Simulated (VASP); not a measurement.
## Cu (Copper): pressure against volume, fitted and tested on a withheld row

System: Cu (Copper), 1 Cu in the cell, space group Fm-3m. From the study “Cu (Copper) with LDA: from relaxation to properties”.

Method: LDA; plane waves and PAW (Cu) (VASP 6.6.1). Settings shared by all rows: PAW datasets (Cu), PAW release LDA 64, 13×13×13 k-mesh, ENCUT 400 eV, ISMEAR 1, SIGMA 0.2 eV. All values are for a static lattice at zero temperature.

Each row is one run; the cell is scaled evenly and the fractional positions agree within 0.0002.

Results; the value marked ? is withheld:

```tsv
volume (Å³/atom)	pressure (GPa)
10.233	13.60
10.451	8.48
10.669	3.97
10.886	?
11.104	-3.61
11.322	-6.77
11.54	-9.55
```

Q: Choose a law, fit it, and give the withheld pressure (volume = 10.886 Å³/atom).

**Law.** The bulk modulus is B = −dP/d ln V, and it changes with volume, so the pressure is fitted as a parabola in u = ln(V/10.886). In symbols, P = c0 + c1 u + c2 u², with pressure in GPa.

**Fit.** Least squares on 6 rows gives c0 = -0.048245, c1 = -190.486 and c2 = 480.074.

```tsv
volume (Å³/atom)	u	computed	fit	computed − fit
10.233	-0.06186	13.60	13.572	0.028
10.451	-0.04078	8.48	8.518	-0.038
10.669	-0.020135	3.97	3.982	-0.012
11.104	0.019828	-3.61	-3.636	0.026
11.322	0.03927	-6.77	-6.788	0.018
11.54	0.058342	-9.55	-9.527	-0.023
```

At V = 10.886, where u = 0, the slope gives B = −dP/d ln V = 190 GPa. The fit crosses zero pressure at u = -2.5e-4, V = 10.88 Å³/atom.

The printed pressures lie about 0.87 GPa under −dE/dV of the same runs, a sign of an unconverged basis, so the zero of this fit need not be the minimum of the energy.

**Prediction.** At volume = 10.886 Å³/atom, u = 0, so the law predicts -0.048 GPa. The computed value is -0.05 GPa, within one unit of its last digit of the prediction. The row lies between fitted rows, so this is an interpolation. The miss is of the size of the rounding of the printed values.

Wall times in the study that this comes from, which may hold more runs than are used here (VASP, SCF, LDA, Cu, 1 atom, k-mesh 13×13×13, cutoff 400 eV): 6 runs, 4.6 to 8 s each, on 2 MPI ranks of AMD EPYC 7R43 (Zen 3), shared host.

[Lines on the potential files, build, host, timing and source positions are cut from VASP's logs without a mark.]

[Logs are printed without paths, hosts, clocks, repeated set-up lines and the standing remarks that a program may print on its own settings, such as how far it seeks lower states.]

[Hosts, paths, dates, database ids (printed as entryN), source tags and the programs' standing remarks are cut or masked in the printed files.]

[A measured line is paired with the nearest computed mode of its activity, which favours agreement.]

[In band tables of VASP the shares of atoms and orbitals are scaled to a sum of 1 inside the atoms' spheres.]
